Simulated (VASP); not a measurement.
# LuSb (Fm-3m) in VASP: a series of runs

LuSb is run at these levels: PBEsol; tasks: single point.

All numbers are computed with VASP 6.6.1; they aren't measurements. Logs are shortened: lines on timing, memory, paths and dates and some standing lists are left out, and cuts for length are marked.

## Step 1: The cell of the first run

It takes space group Fm-3m (No. 225, cubic). Conventional cell: a = 5.826 Å, b = 5.826 Å, c = 5.826 Å, α = 90.00°, β = 90.00°, γ = 90.00°. Within 3.8 Å of Lu (site symmetry m-3m) lie 6 Sb at 2.91 Å. Within 3.8 Å of Sb (site symmetry m-3m) lie 6 Lu at 2.91 Å.

## Step 2: Single point, PBEsol

Input file INCAR:

```
PREC = Accurate ; ENCUT = 520
EDIFF = 1E-6 ; ISMEAR = -1
SIGMA = 0.1 ; LREAL = F
LASPH = T ; NELM = 100
ALGO = Normal ; ISIF = 2
LWAVE = F ; LCHARG = F
GGA = PS ; NBANDS = 22
```

Input file KPOINTS:

```
Automatic mesh
0
Gamma
  14 14 14
```

Input file POSCAR:

```
LuSb
1.0
    0.0000000000      2.9129012423      2.9129012423
    2.9129012423      0.0000000000      2.9129012423
    2.9129012423      2.9129012423      0.0000000000
Lu Sb
1 1
Direct
    0.0000000000      0.0000000000      0.0000000000
    0.5000000000      0.5000000000      0.5000000000
```

Potentials or basis: VASP PAW PBE potentials, release 64 (Lu, Sb).

Run with:

```bash
cat potpaw_PBE.64/Lu/POTCAR potpaw_PBE.64/Sb/POTCAR > POTCAR
mpirun -np 1 vasp_std > vasp.out
```

OUTCAR:

```text
PREC = Accurate
   ENCUT = 520
   EDIFF = 1E-6
   ISMEAR = -1
   LREAL = F
   LASPH = T
   NELM = 100
   ISIF = 2
   GGA = PS

 ion  position               nearest neighbor table
   1  0.000  0.000  0.000-   2 2.91   2 2.91   2 2.91   2 2.91   2 2.91   2 2.91
   2  0.500  0.500  0.500-   1 2.91   1 2.91   1 2.91   1 2.91   1 2.91   1 2.91

  LATTYP: Found a face centered cubic cell.
 ALAT       =     5.8258024846

  Lattice vectors:

 A1 = (   0.0000000000,   2.9129012423,   2.9129012423)
 A2 = (   2.9129012423,   0.0000000000,   2.9129012423)
 A3 = (   2.9129012423,   2.9129012423,   0.0000000000)

Analysis of symmetry for initial positions (statically):
=====================================================================
 Subroutine PRICEL returns:
 Original cell was already a primitive cell.

 Routine SETGRP: Setting up the symmetry group for a
 face centered cubic supercell.

 Subroutine GETGRP returns: Found 48 space group operations
 (whereof 48 operations were pure point group operations)
 out of a pool of 48 trial point group operations.

The static configuration has the point symmetry O_h .

Analysis of symmetry for dynamics (positions and initial velocities):
=====================================================================
 Subroutine PRICEL returns:
 Original cell was already a primitive cell.

 Routine SETGRP: Setting up the symmetry group for a
 face centered cubic supercell.

 Subroutine GETGRP returns: Found 48 space group operations
 (whereof 48 operations were pure point group operations)
 out of a pool of 48 trial point group operations.

The dynamic configuration has the point symmetry O_h .

 Subroutine INISYM returns: Found 48 space group operations
 (whereof 48 operations are pure point group operations),
 and found     1 'primitive' translations

----------------------------------------------------------------------------------------

                                     Primitive cell

  volume of cell :      49.4319

  direct lattice vectors                    reciprocal lattice vectors
     0.000000000  2.912901242  2.912901242    -0.171650172  0.171650172  0.171650172
     2.912901242  0.000000000  2.912901242     0.171650172 -0.171650172  0.171650172
     2.912901242  2.912901242  0.000000000     0.171650172  0.171650172 -0.171650172

  length of vectors
     4.119464443  4.119464443  4.119464443     0.297306819  0.297306819  0.297306819

  position of ions in fractional coordinates (direct lattice)
     0.000000000  0.000000000  0.000000000
     0.500000000  0.500000000  0.500000000

  ion indices of the primitive-cell ions
   primitive index   ion index
                 1           1
                 2           2

----------------------------------------------------------------------------------------

 KPOINTS: Automatic mesh

Automatic generation of k-mesh.
 Grid dimensions read from file:
 generate k-points for:   14   14   14

 Generating k-lattice:

  Cartesian coordinates                     Fractional coordinates (reciprocal lattice)
    -0.012260727  0.012260727  0.012260727     0.071428571  0.000000000  0.000000000
     0.012260727 -0.012260727  0.012260727     0.000000000  0.071428571  0.000000000
     0.012260727  0.012260727 -0.012260727     0.000000000  0.000000000  0.071428571

  Length of vectors
     0.021236201  0.021236201  0.021236201

  Shift w.r.t. Gamma in fractional coordinates (k-lattice)
     0.000000000  0.000000000  0.000000000

 Subroutine IBZKPT returns following result:
 ===========================================

 Found    104 irreducible k-points:

 Following reciprocal coordinates:
            Coordinates               Weight
  0.000000  0.000000  0.000000      1.000000
  0.071429  0.000000  0.000000      8.000000
  0.142857  0.000000  0.000000      8.000000
  0.214286  0.000000  0.000000      8.000000
  0.285714  0.000000  0.000000      8.000000
  0.357143  0.000000  0.000000      8.000000
[... 16 lines left out ...]
  0.214286  0.142857  0.000000     24.000000
  0.285714  0.142857  0.000000     24.000000
 [... further k-points ...]
   k-points           NKPTS =    104   k-points in BZ     NKDIM =    104   number of bands    NBANDS=     22
   number of dos      NEDOS =    301   number of ions     NIONS =      2
   total plane-waves  NPLWV =  32768
   dimension x,y,z NGX =    32 NGY =   32 NGZ =   32
   dimension x,y,z NGXF=    64 NGYF=   64 NGZF=   64
   ions per type =               1   1
   NGX,Y,Z   is equivalent  to a cutoff of  12.91, 12.91, 12.91 a.u.
   NGXF,Y,Z  is equivalent  to a cutoff of  25.83, 25.83, 25.83 a.u.
 SYSTEM =  unknown system
   PREC   = accura    normal or accurate (medium, high low for compatibility)
   ISTART =      0    job   : 0-new  1-cont  2-samecut
   ICHARG =      2    charge: 1-file 2-atom 10-const
   ISPIN  =      1    spin polarized calculation?
   LNONCOLLINEAR =      F non collinear calculations
   LSORBIT =      F    spin-orbit coupling
   LASPH  =      T    aspherical Exc in radial PAW
   ENCUT  =  520.0 eV  38.22 Ry    6.18 a.u.   7.66  7.66  7.66*2*pi/ulx,y,z
   NELM   =    100;   NELMIN=  2; NELMDL= -5     # of ELM steps
   EDIFF  = 0.1E-05   stopping-criterion for ELM
   LREAL  =      F    real-space projection
   EDIFFG = 0.1E-04   stopping-criterion for IOM
   NSW    =      0    number of steps for IOM
   IBRION =     -1    ionic relax: 0-MD 1-quasi-New 2-CG
   NFREE  =      0    steps in history (QN), initial steepest desc. (CG)
   ISIF   =      2    stress and relaxation
   ISYM   =      2    0-nonsym 1-usesym 2-fastsym
   POTIM  = 0.5000    time-step for ionic-motion
   TEBEG  =    0.0;   TEEND  =   0.0 temperature during run
   PSTRESS=    0.0 pullay stress
   NELECT =      30.0000    total number of electrons
   NUPDOWN=      -1.0000    fix difference up-down
   EMIN   =  10.00;   EMAX   =-10.00  energy-range for DOS
   EFERMI =   0.00;   METHOD = LEGACY
   ISMEAR =    -1;   SIGMA  =   0.10  broadening in eV -4-tet -1-fermi 0-gaus
   EFERMI_NEDOS =   21; number of points for ismear=-14 and -15
   IALGO  =     38    algorithm
   IMIX   =      4    mixing-type and parameters
     AMIX     =   0.40;   BMIX     =  1.00
     AMIX_MAG =   1.60;   BMIX_MAG =  1.00
  volume/ion in A,a.u.               =      24.72       166.79
  Fermi-wavevector in a.u.,A,eV,Ry     =   1.386052  2.619258 26.138694  1.921140
  Thomas-Fermi vector in A             =   2.510404
   LORBIT       =      0    0 simple, 1 ext, 2 COOP (PROOUT), +10 PAW based schemes
   GGA     = PS    functional components
   LHFCALC =     F    Hartree Fock is set to
   AEXX    =    0.0000 exact exchange contribution
   IVDW    =     0    specifies the selected vdW correction
   LEPSILON=     F    determine dielectric tensor
   LRPA    =     F    only Hartree local field effects (RPA)
 non-spin polarized calculation
  energy-cutoff  :      520.00
  volume of cell :       49.43
 maximum number of plane-waves:      1363
   NGX = 15   NGY = 15   NGZ = 15

 number of electron      30.0000008 magnetization

 Free energy of the ion-electron system (eV)
  ---------------------------------------------------
  ext. energy  EPLUGINS =         0.00000000
  ---------------------------------------------------
  free energy    TOTEN  =       -11.45558755 eV

  energy without entropy =      -11.44427278  energy(sigma->0) =      -11.44993016

 E-fermi :   5.7684     XC(G=0): -11.0297

 val. band max:        5.7129072967   @ k =   0.1429   0.1429   0.0000
 cond. band min:       5.7843548390   @ k =   0.0714   0.0714   0.0000
 fundamental gap:      0.0714475424
 Fermi energy:         5.7683853649

 k-point     1 :       0.0000    0.0000    0.0000
  band No.  band energies     occupation
      1     -50.3909      2.00000
      2     -21.0741      2.00000
      3     -21.0741      2.00000
      4     -21.0741      2.00000
      5      -5.1954      2.00000
      6       0.7985      2.00000
[... 14 lines left out ...]
     21      10.6495      0.00000
     22      12.5519      0.00000

 k-point     2 :       0.0714    0.0000    0.0000
  band No.  band energies     occupation
      1     -50.3908      2.00000
      2     -21.0797      2.00000
      3     -21.0742      2.00000
      4     -21.0742      2.00000
      5      -5.1228      2.00000
      6       0.7969      2.00000
[... 14 lines left out ...]
     21      11.0919      0.00000
     22      12.7743      0.00000

 k-point     3 :       0.1429    0.0000    0.0000
  band No.  band energies     occupation
      1     -50.3904      2.00000
      2     -21.0953      2.00000
      3     -21.0747      2.00000
      4     -21.0747      2.00000
      5      -4.9095      2.00000
      6       0.7923      2.00000
[... 14 lines left out ...]
     21      12.0849      0.00000
     22      13.3588      0.00000

 k-point     4 :       0.2143    0.0000    0.0000
  band No.  band energies     occupation
      1     -50.3899      2.00000
      2     -21.1178      2.00000
      3     -21.0753      2.00000
      4     -21.0753      2.00000
      5      -4.5691      2.00000
      6       0.7847      2.00000
[... 14 lines left out ...]
     21      12.8588      0.00000
     22      13.9564      0.00000

 k-point     5 :       0.2857    0.0000    0.0000
  band No.  band energies     occupation
      1     -50.3893      2.00000
      2     -21.1426      2.00000
      3     -21.0760      2.00000
      4     -21.0760      2.00000
      5      -4.1279      2.00000
      6       0.7727      2.00000
[... 14 lines left out ...]
     21      12.2245      0.00000
     22      15.0026      0.00000

 k-point     6 :       0.3571    0.0000    0.0000
  band No.  band energies     occupation
      1     -50.3888      2.00000
      2     -21.1646      2.00000
      3     -21.0766      2.00000
      4     -21.0766      2.00000
      5      -3.6363      2.00000
      6       0.7457      2.00000
[... 14 lines left out ...]
     21      12.4298      0.00000
     22      14.4332      0.00000

 k-point     7 :       0.4286    0.0000    0.0000
  band No.  band energies     occupation
      1     -50.3885      2.00000
      2     -21.1798      2.00000
      3     -21.0770      2.00000
      4     -21.0770      2.00000
      5      -3.1983      2.00000
      6       0.6150      2.00000
[... 324 lines left out ...]
      6       0.7911      2.00000
[... 14 lines left out ...]
     21      12.7077      0.00000
     22      13.7336      0.00000

 k-point    21 :      -0.0714    0.0714    0.0000
  band No.  band energies     occupation
      1     -50.3906      2.00000
      2     -21.0869      2.00000
      3     -21.0777      2.00000
      4     -21.0731      2.00000
      5      -5.0042      2.00000
      6       0.7957      2.00000
[... 14 lines left out ...]
     21      11.7499      0.00000
     22      13.1197      0.00000

 k-point    22 :       0.1429    0.1429    0.0000
  band No.  band energies     occupation
      1     -50.3902      2.00000
      2     -21.0906      2.00000
      3     -21.0809      2.00000
      4     -21.0809      2.00000
      5      -4.8284      2.00000
      6       0.8011      2.00000
[... 14 lines left out ...]
     21      13.0387      0.00000
     22      13.6272      0.00000

 k-point    23 :       0.2143    0.1429    0.0000
  band No.  band energies     occupation
      1     -50.3898      2.00000
      2     -21.1053      2.00000
      3     -21.0839      2.00000
      4     -21.0815      2.00000
      5      -4.5954      2.00000
      6       0.7978      2.00000
[... 14 lines left out ...]
     21      13.7856      0.00000
     22      14.2201      0.00000

 k-point    24 :       0.2857    0.1429    0.0000
  band No.  band energies     occupation
      1     -50.3893      2.00000
      2     -21.1263      2.00000
      3     -21.0859      2.00000
      4     -21.0818      2.00000
      5      -4.2556      2.00000
      6       0.7914      2.00000
[... 14 lines left out ...]
     21      12.9231      0.00000
     22      14.7544      0.00000

 [... further k-points ...]
[... 5 lines left out ...]
  --------------------------------------------------------------------------------------
  -------------------------------------------------------------------------------------
  Total        2.2295530      2.2295530      2.2295530      0.0000000      0.0000000     -0.0000000
  in kB       72.2638506     72.2638506     72.2638506      0.0000000      0.0000000     -0.0000000
  external PRESSURE =      72.2638506 kB  Pullay stress =       0.0000000 kB

 VOLUME and BASIS-vectors are now :
 -----------------------------------------------------------------------------
  energy-cutoff  :      520.00
  volume of cell :       49.43
      direct lattice vectors                 reciprocal lattice vectors
     0.000000000  2.912901242  2.912901242    -0.171650172  0.171650172  0.171650172
     2.912901242  0.000000000  2.912901242     0.171650172 -0.171650172  0.171650172
     2.912901242  2.912901242  0.000000000     0.171650172  0.171650172 -0.171650172

 POSITION                                       TOTAL-FORCE (eV/Angst)
 -----------------------------------------------------------------------------------
      0.00000      0.00000      0.00000         0.000000      0.000000      0.000000
      2.91290      2.91290      2.91290         0.000000     -0.000000     -0.000000
 -----------------------------------------------------------------------------------
    total drift:                                0.000000     -0.000000     -0.000000

  FREE ENERGIE OF THE ION-ELECTRON SYSTEM (eV)
  ---------------------------------------------------
  free  energy   TOTEN  =       -11.4555875529 eV

  energy  without entropy=      -11.4442727767  energy(sigma->0) =      -11.44993016
```

Wall time 2.9 min (1 thread of Intel Xeon 8259CL, shared host); peak memory 0.27 GiB.

What came out:

- Free energy: -11.4556 eV
- Pressure: 7.2 GPa
- Band gap on the k mesh: zero (bands 15 and 16 overlap by 1.92 eV)

Caveat: the cell stands under pressure; the PAW data sets were made with another functional, which shifts forces and pressure a little; spin-orbit coupling is left out, which moves the levels of the heavy elements.

## Step 3: Single point, PBEsol

This run uses another cell than the first one, of 25.54 Å³/atom.

Input file INCAR:

```
SYSTEM = LuSb
ALGO = Normal ; EDIFF = 1E-6
ENCUT = 520 ; GGA = PS
ISIF = 2 ; ISMEAR = -1
LASPH = .TRUE. ; LCHARG = .FALSE.
LREAL = .FALSE. ; LWAVE = .FALSE.
NBANDS = 22 ; NELM = 60
PREC = Accurate ; SIGMA = 0.1
```

Input file KPOINTS:

```
k-points
0
G
  14 14 14
  0 0 0
```

Input file POSCAR:

```
LuSb
1.0
    0.0000000000      2.9450864278      2.9450864278
    2.9450864278      0.0000000000      2.9450864278
    2.9450864278      2.9450864278      0.0000000000
Lu Sb
1 1
Direct
    0.0000000000      0.0000000000      0.0000000000
    0.5000000000      0.5000000000      0.5000000000
```

Potentials or basis: VASP PAW PBE potentials, release 64 (Lu, Sb).

Run with:

```bash
cat potpaw_PBE.64/Lu/POTCAR potpaw_PBE.64/Sb/POTCAR > POTCAR
mpirun -np 1 vasp_std > vasp.out
```

OUTCAR:

```text
SYSTEM = LuSb
   EDIFF = 1E-6
   ENCUT = 520
   GGA = PS
   ISIF = 2
   ISMEAR = -1
   LASPH = .TRUE.
   LREAL = .FALSE.
   NELM = 60
   PREC = Accurate

 ion  position               nearest neighbor table
   1  0.000  0.000  0.000-   2 2.95   2 2.95   2 2.95   2 2.95   2 2.95   2 2.95
   2  0.500  0.500  0.500-   1 2.95   1 2.95   1 2.95   1 2.95   1 2.95   1 2.95

  LATTYP: Found a face centered cubic cell.
 ALAT       =     5.8901728556

  Lattice vectors:

 A1 = (   0.0000000000,   2.9450864278,   2.9450864278)
 A2 = (   2.9450864278,   0.0000000000,   2.9450864278)
 A3 = (   2.9450864278,   2.9450864278,   0.0000000000)

Analysis of symmetry for initial positions (statically):
=====================================================================
 Subroutine PRICEL returns:
 Original cell was already a primitive cell.

 Routine SETGRP: Setting up the symmetry group for a
 face centered cubic supercell.

 Subroutine GETGRP returns: Found 48 space group operations
 (whereof 48 operations were pure point group operations)
 out of a pool of 48 trial point group operations.

The static configuration has the point symmetry O_h .

[... 151 lines left out ...]
 Free energy of the ion-electron system (eV)
  ---------------------------------------------------
  ext. energy  EPLUGINS =         0.00000000
  ---------------------------------------------------
  free energy    TOTEN  =       -11.51538257 eV

  energy without entropy =      -11.50417818  energy(sigma->0) =      -11.50978037

 E-fermi :   5.5047     XC(G=0): -10.8680

 val. band max:        5.4738215330   @ k =   0.0714   0.0714   0.0000
 cond. band min:       5.5101985045   @ k =   0.1429   0.0714   0.0000
 fundamental gap:      0.0363769714
 Fermi energy:         5.5046678697

 k-point     1 :       0.0000    0.0000    0.0000
  band No.  band energies     occupation
      1     -50.7599      2.00000
      2     -21.4316      2.00000
      3     -21.4316      2.00000
      4     -21.4316      2.00000
      5      -5.3064      2.00000
      6       0.4585      2.00000
[... 589 lines left out ...]
     21      12.4552      0.00000
     22      14.2823      0.00000

 [... further k-points ...]
[... 5 lines left out ...]
  --------------------------------------------------------------------------------------
  -------------------------------------------------------------------------------------
  Total        1.3650043      1.3650043      1.3650043      0.0000000      0.0000000     -0.0000000
  in kB       42.8075586     42.8075586     42.8075586      0.0000000      0.0000000     -0.0000000
  external PRESSURE =      42.8075586 kB  Pullay stress =       0.0000000 kB

 VOLUME and BASIS-vectors are now :
 -----------------------------------------------------------------------------
  energy-cutoff  :      520.00
  volume of cell :       51.09
      direct lattice vectors                 reciprocal lattice vectors
     0.000000000  2.945086428  2.945086428    -0.169774305  0.169774305  0.169774305
     2.945086428  0.000000000  2.945086428     0.169774305 -0.169774305  0.169774305
     2.945086428  2.945086428  0.000000000     0.169774305  0.169774305 -0.169774305

 POSITION                                       TOTAL-FORCE (eV/Angst)
 -----------------------------------------------------------------------------------
      0.00000      0.00000      0.00000         0.000000      0.000000      0.000000
      2.94509      2.94509      2.94509         0.000000      0.000000      0.000000
 -----------------------------------------------------------------------------------
    total drift:                                0.000000     -0.000000     -0.000000

  FREE ENERGIE OF THE ION-ELECTRON SYSTEM (eV)
  ---------------------------------------------------
  free  energy   TOTEN  =       -11.5153825654 eV

  energy  without entropy=      -11.5041781786  energy(sigma->0) =      -11.50978037
```

OSZICAR:

```text
N       E                     dE             d eps       ncg     rms          rms(c)
DAV:   1     0.138620891365E+03    0.13862E+03   -0.11885E+04  6132   0.415E+03
DAV:   2    -0.280368739921E+00   -0.13890E+03   -0.13341E+03  5302   0.479E+02
DAV:   3    -0.112535184999E+02   -0.10973E+02   -0.10850E+02  5298   0.839E+01
DAV:   4    -0.117461002017E+02   -0.49258E+00   -0.49079E+00  6740   0.158E+01
DAV:   5    -0.117567635390E+02   -0.10663E-01   -0.10661E-01  5844   0.224E+00    0.603E+00
DAV:   6    -0.115487483297E+02    0.20802E+00   -0.48556E-01  7740   0.205E+01    0.330E+00
DAV:   7    -0.115171664848E+02    0.31582E-01   -0.15385E-01  7062   0.289E+00    0.105E+00
DAV:   8    -0.115153056728E+02    0.18608E-02   -0.16786E-02  7298   0.162E+00    0.225E-01
DAV:   9    -0.115153330473E+02   -0.27374E-04   -0.96094E-04  6640   0.331E-01    0.850E-02
DAV:  10    -0.115153900124E+02   -0.56965E-04   -0.17685E-04  6640   0.126E-01    0.266E-02
DAV:  11    -0.115153849199E+02    0.50925E-05   -0.58492E-05  6560   0.674E-02    0.101E-02
DAV:  12    -0.115153826378E+02    0.22821E-05   -0.75812E-06  6448   0.277E-02    0.157E-03
DAV:  13    -0.115153825654E+02    0.72353E-07   -0.58127E-07  3750   0.456E-03
   1 F= -.11515383E+02 E0= -.11509780E+02  d E =-.112044E-01
```

It took 2.9 min on 1 thread of Intel Xeon 8259CL, shared host; peak memory 0.27 GiB.

What came out:

```yaml
Free_energy: -11.5154 eV
Pressure: 4.3 GPa
Band_gap_on_the_k_mesh: zero (bands 15 and 16 overlap by 1.83 eV)
```

Caveat: the cell stands under pressure; the PAW data sets were made with another functional, which shifts forces and pressure a little; spin-orbit coupling is left out, which moves the levels of the heavy elements.

(Continued in part 2 of 2.)

The gap in the log of VASP goes by the Fermi energy; the results here count the filled bands.